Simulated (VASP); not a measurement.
A run of VASP 6.6.1:

File INCAR:

```
SYSTEM = LuBPd3
  PREC = Accurate
  ENCUT = 520
  EDIFF = 1E-7
  ISMEAR = -1
  SIGMA = 0.15
  LREAL = .FALSE.
  LASPH = .TRUE.
  NELM = 80
  ALGO = Normal
  ISIF = 2
  LWAVE = .FALSE.
  LCHARG = .FALSE.
  GGA = PE
  NBANDS = 37
```

The input KPOINTS:

```
Automatic mesh
0
G
  6 6 6
  0 0 0
```

File POSCAR:

```
LuBPd3
1.0
    4.1570610994      0.0000000000      0.0000000000
    0.0000000000      4.1570610994      0.0000000000
    0.0000000000      0.0000000000      4.1570610994
Lu B Pd
1 1 3
Direct
    0.0000000000      0.0000000000      0.0000000000
    0.5000000000      0.5000000000      0.5000000000
    0.0000000000      0.5000000000      0.5000000000
    0.5000000000      0.0000000000      0.5000000000
    0.5000000000      0.5000000000      0.0000000000
```

Potentials or basis: VASP PAW PBE potentials, release 64 (Lu, B, Pd).

Run with:

```sh
$ cat potpaw_PBE.64/Lu/POTCAR potpaw_PBE.64/B/POTCAR potpaw_PBE.64/Pd/POTCAR > POTCAR
$ mpirun -np 1 vasp_std > vasp.out
```

Hardware: 1 thread of Intel(R) Xeon(R) Platinum 8488C (Sapphire Rapids) (shared host).

Problem. How long does it take, and how much memory?

Solution. It took 72 s on 1 thread of Intel(R) Xeon(R) Platinum 8488C (Sapphire Rapids), on a shared host, peak memory 0.2 GiB. Counts: scf iterations 15, k points 20.
